# SnO (romarchite): cell and two Raman lines

The crudest run nearly hits the layer spacing: PBE at 300 eV on a coarse mesh gives c = 4.853 Å against 4.83 Å measured. The same functional with careful settings gives 5.035 Å. HSE06, the most elaborate level, matches a to the measured digits yet misses c by 0.171 Å.

## Measurement

The values come from "In Situ Local Oxidation of SnO Induced by Laser Irradiation: A Stability Study" (2021, doi:10.3390/nano11040976). The nanopowder was mainly romarchite with a little SnO₂.

| quantity, as the paper describes it | measured | unit | conditions | method | source |
| --- | --- | --- | --- | --- | --- |
| a axis | 3.80 | Å | room temperature | powder XRD; hydrolysis-grown nanopowder, about 9 nm particles plus plates | this paper |
| c axis | 4.83 | Å | room temperature | powder XRD; hydrolysis-grown nanopowder, about 9 nm particles plus plates | this paper |
| Raman mode: B1g (assigned Eg by some authors) | 110.5 | cm⁻¹ | room temperature | Raman spectroscopy, 633 nm; hydrolysis-grown nanopowder, lowest red laser power | this paper |
| Raman mode: A1g | 208.6 | cm⁻¹ | room temperature | Raman spectroscopy, 633 nm; hydrolysis-grown nanopowder, lowest red laser power | this paper |

Both axes rest on two reflections, (101) and (002). The paper prints 3.80(1) and 4.83(7) Å; if the brackets are errors in the last digit, c is uncertain by 0.07 Å, but they may instead hold a third decimal. The paper cites 3.803 and 4.838 Å from earlier work, and three database entries have medians of 3.802 and 4.838 Å, so misses in c of 0.1 Å or more belong to the calculations.

The Raman lines rest on the red laser at its lowest power, since the UV laser showed no SnO lines. Their positions carry a literature citation and may not be independent readings. No error or calibration is stated, and the focused laser may have warmed the powder, which would lower the lines. The paper labels the lower line B1g and notes that others call it Eg.

## Plan

SnO has strong bonds within its layers and weak forces between them. LDA usually binds too tightly and PBE too loosely; PBEsol is built for lattice constants. D3(BJ) adds pairwise dispersion to PBE, rev-vdW-DF2 has it in the correlation functional, and r2SCAN catches its medium-range part. HSE06 should improve the bonds at high cost, but lacks long-range dispersion.

VASP 6.6.1 relaxed the four-atom cell at 600 eV on an 8×8×6 mesh. The exceptions are coarse PBE (300 eV, 4×4×3, a softer oxygen dataset) and HSE06 (520 eV, 4×4×4). Four levels went on to harmonic phonons.

| quantity | level | computed | measured | computed − measured | CPU time in min (processor) |
| --- | --- | --- | --- | --- | --- |
| lattice constant a (Å) | PBE, coarse k mesh, 300 eV | 3.854 | 3.80 | +0.054 (+1.4 %) | – |
|  | LDA | 3.768 |  | −0.032 (−0.9 %) | – |
|  | PBE | 3.867 |  | +0.067 (+1.8 %) | – |
|  | PBE+D3(BJ) | 3.835 |  | +0.035 (+0.9 %) | – |
|  | PBEsol | 3.804 |  | +0.004 (+0.1 %) | – |
|  | r2SCAN | 3.813 |  | +0.013 (+0.3 %) | – |
|  | rev-vdW-DF2 | 3.844 |  | +0.044 (+1.2 %) | – |
|  | HSE06, 4×4×4 mesh | 3.803 |  | +0.003 (+0.1 %) | – |
| lattice constant c (Å) | PBE, coarse k mesh, 300 eV | 4.853 | 4.83 | +0.023 (+0.5 %) | – |
|  | LDA | 4.634 |  | −0.196 (−4.1 %) | – |
|  | PBE | 5.035 |  | +0.205 (+4.2 %) | – |
|  | PBE+D3(BJ) | 4.728 |  | −0.102 (−2.1 %) | – |
|  | PBEsol | 4.728 |  | −0.102 (−2.1 %) | – |
|  | r2SCAN | 4.900 |  | +0.070 (+1.4 %) | – |
|  | rev-vdW-DF2 | 4.848 |  | +0.018 (+0.4 %) | – |
|  | HSE06, 4×4×4 mesh | 5.001 |  | +0.171 (+3.5 %) | – |
| Raman mode B1g/Eg (Sn) (cm⁻¹) | LDA | 119.6 | 110.5 | +9.1 (+8.2 %) | 25 (Xeon 8259CL) |
|  | PBE+D3(BJ) | 111.5 |  | +1.0 (+0.9 %) | 26 (Xeon 8375C) |
|  | r2SCAN | 114.9 |  | +4.4 (+4.0 %) | 69 (EPYC 9R14) |
|  | rev-vdW-DF2 | 111.2 |  | +0.7 (+0.6 %) | 21 (Xeon 6975P) |
| Raman mode A1g (cm⁻¹) | LDA | 215.3 | 208.6 | +6.7 (+3.2 %) | 25 (Xeon 8259CL) |
|  | PBE+D3(BJ) | 205.1 |  | −3.5 (−1.7 %) | 26 (Xeon 8375C) |
|  | r2SCAN | 215.6 |  | +7.0 (+3.4 %) | 69 (EPYC 9R14) |
|  | rev-vdW-DF2 | 205.5 |  | −3.1 (−1.5 %) | 21 (Xeon 6975P) |

## Reading the cell

The runs have static nuclei and no spin–orbit coupling, which should matter little here. Warmth and zero-point motion typically lengthen such a c axis by 0.3 to 0.6 % (recalled). The paper's (101) shift on heating cannot refine this, because one reflection mixes a and c and oxidation sets in along the way. With the allowance, r2SCAN is too long by about as much as PBE+D3(BJ) and PBEsol are too short; the rounding of the measured c hides which miss is larger. The small excess of rev-vdW-DF2 in c roughly doubles but stays the smallest miss among the careful levels; its a, however, is already 1.2 % too long. PBE+D3(BJ) gets the volume within 0.5 % of the database cell only because a long a offsets a short c.

The good c of coarse PBE is luck. Too small a basis tends to shrink a relaxed cell, most along its softest axis; cutoff, mesh and dataset changed together, so their shares are unknown.

LDA, PBE+D3(BJ) and PBEsol, the levels with the shortest c, came out metallic on a mesh and smearing chosen for a semiconductor. That probably softens the optical modes of the first two, by up to a few per cent, as much as the misses of PBE+D3(BJ). On a 12×12×10 mesh LDA stays metallic and PBE+D3(BJ) shows a gap of 0.07 eV at most; cells and phonons were not repeated on it. The PBE+D3(BJ) phonon run also relaxed a little further first, to c = 4.736 Å.

## Reading the phonons

The lower line is Eg. By symmetry B1g moves only oxygen, and all four levels put it at 339 to 360 cm⁻¹, far from 110.5.

As a rough rule, harmonic modes lie 1 to 3 % above measured ones (recalled). That could cover much of r2SCAN's excess, but makes the low A1g values of PBE+D3(BJ) and rev-vdW-DF2 worse. LDA's cell is 5.9 % too small in volume, mostly along c, yet across the four levels Eg follows a rather than c: it falls steadily as a grows, while PBE+D3(BJ) and rev-vdW-DF2 differ by about 0.1 Å in c and by only 0.3 cm⁻¹ in Eg. The functional changes along with the cell, though, and the PBE+D3(BJ) value may be softened, so this does not rule out a role for c. If the trend is real, the near hits of those two levels on Eg owe something to an a about 1 % too long, and LDA's short a accounts for less than half of its 8.2 % error, which leaves room for its short c. Cell size fails for r2SCAN, whose cell is slightly too large and whose modes are still high.

PBE phonons and relaxations with optB86b-vdW and r2SCAN+rVV10 did not finish in time. LDA's dielectric results were discarded because the cell stayed metallic, presumably through bands overlapping at different wave vectors (direct gaps in the gapped semilocal runs are 1.9 to 2.4 eV), and r2SCAN and rev-vdW-DF2 have no linear-response run; neither omission affects these Raman modes.

## The HSE06 relaxation

This run starts from the PBE+D3(BJ) cell. `LHFCALC = True` and `HFSCREEN = 0.2` switch on the screened hybrid, `ISIF = 3` frees the cell, and no line adds dispersion.

Input:

```
=== INCAR.step1 ===
PREC = Accurate
ENCUT = 520
EDIFF = 1E-5
ISMEAR = 0
SIGMA = 0.03
LREAL = False
LASPH = True
NELM = 80
ALGO = Normal
LWAVE = True
LCHARG = False
KPAR = 4
GGA = PE
=== INCAR.step2 ===
PREC = Accurate
ENCUT = 520
EDIFF = 1E-6
ISMEAR = 0
SIGMA = 0.03
LREAL = False
LASPH = True
NELM = 80
ALGO = Normal
ISIF = 3
LWAVE = False
LCHARG = False
GGA = PE
LHFCALC = True
HFSCREEN = 0.2
PRECFOCK = Fast
IBRION = 2
NSW = 25
EDIFFG = -0.01
KPAR = 4
ISTART = 1
=== KPOINTS ===
Automatic mesh
0
Gamma
  4 4 4
=== POSCAR ===
SnO
1.0
    3.8353841591      0.0000000000      0.0000000000
    0.0000000000      3.8353841591     -0.0000000000
    0.0000000000     -0.0000000000      4.7280509425
  Sn              O
     2     2
Direct
     0.5000000000000000    0.0000000000000000    0.2459634789621188
     0.0000000000000000    0.5000000000000000    0.7540365210378813
     1.0000000000000000    0.0000000000000000    1.0000000000000000
     0.5000000000000000    0.5000000000000000    0.0000000000000000
=== PAW datasets ===
Sn_d O (PBE set)
[the cell comes from an earlier relaxation]
```

Run as:

```
cp INCAR.step1 INCAR
mpirun -np 4 vasp_std > vasp.out
cp INCAR.step2 INCAR
mpirun -np 4 vasp_std > vasp.out
```

Printed output ([...] marks what is left out):

```
--- OSZICAR ---
   1 F= -.28038849E+02 E0= -.28038849E+02  d E =-.280388E+02
   2 F= -.28039602E+02 E0= -.28039602E+02  d E =-.753544E-03
   3 F= -.28058827E+02 E0= -.28058827E+02  d E =-.199788E-01
[...]
   9 F= -.28081321E+02 E0= -.28081321E+02  d E =-.598729E-03
  10 F= -.28081467E+02 E0= -.28081467E+02  d E =-.146367E-03
  11 F= -.28081613E+02 E0= -.28081613E+02  d E =-.291820E-03
--- OUTCAR ---
 The point group associated with its full space group is D_4h.
 Subroutine INISYM returns: Found 16 space group operations
 Found     18 irreducible k-points:
[...]
  in kB        0.2626172      0.2626172     -0.2812014      0.0000000      0.0000000      0.0000000
  external PRESSURE =       0.0813443 kB  Pullay stress =       0.0000000 kB
[...]
 VOLUME and BASIS-vectors are now :
  energy-cutoff  :      520.00
  volume of cell :       72.33
      direct lattice vectors                 reciprocal lattice vectors
     3.803166841  0.000000000  0.000000000     0.262938767  0.000000000  0.000000000
     0.000000000  3.803166841  0.000000000     0.000000000  0.262938767 -0.000000000
     0.000000000  0.000000000  5.000539534     0.000000000 -0.000000000  0.199978421
[...]
 POSITION                                       TOTAL-FORCE (eV/Angst)
      1.90158      0.00000      1.14952         0.000000      0.000000      0.004826
      0.00000      1.90158      3.85102        -0.000000     -0.000000     -0.004826
      0.00000      0.00000      0.00000         0.000000      0.000000      0.000000
      1.90158      1.90158      0.00000        -0.000000     -0.000000      0.000000
[...]
  FREE ENERGIE OF THE ION-ELECTRON SYSTEM (eV)
  free  energy   TOTEN  =       -28.0816125065 eV
  energy  without entropy=      -28.0816125065  energy(sigma->0) =      -28.08161251
[...]
 reached required accuracy - stopping structural energy minimisation
[...]
```

The run used 34 min of wall time (2.2 h of CPU time) on 4 MPI ranks of Intel Xeon 6975P-C (Granite Rapids), shared host; peak memory 0.33 GiB.

The minimiser reports convergence, and c is the third lattice vector, grown from 4.728 to 5.001 Å. The stress left along c, −0.28 kB, is too small to explain the miss. A restart from the final cell would check the basis, which was set up for the shorter one, and a denser mesh would check the 4×4×4 sampling.

## What the dispersion term does

Adding D3(BJ) to PBE, with mesh, cutoff and datasets unchanged, shortens c by 0.307 Å, and the gap between layers shrinks by the same 0.307 Å. PBEsol shortens c just as much without any dispersion term, and LDA shortens it more, so the choice of functional matters as much as the added term. D3(BJ) also shortens a by 0.032 Å, so the fine a of HSE06 might not survive the correction that its c needs.
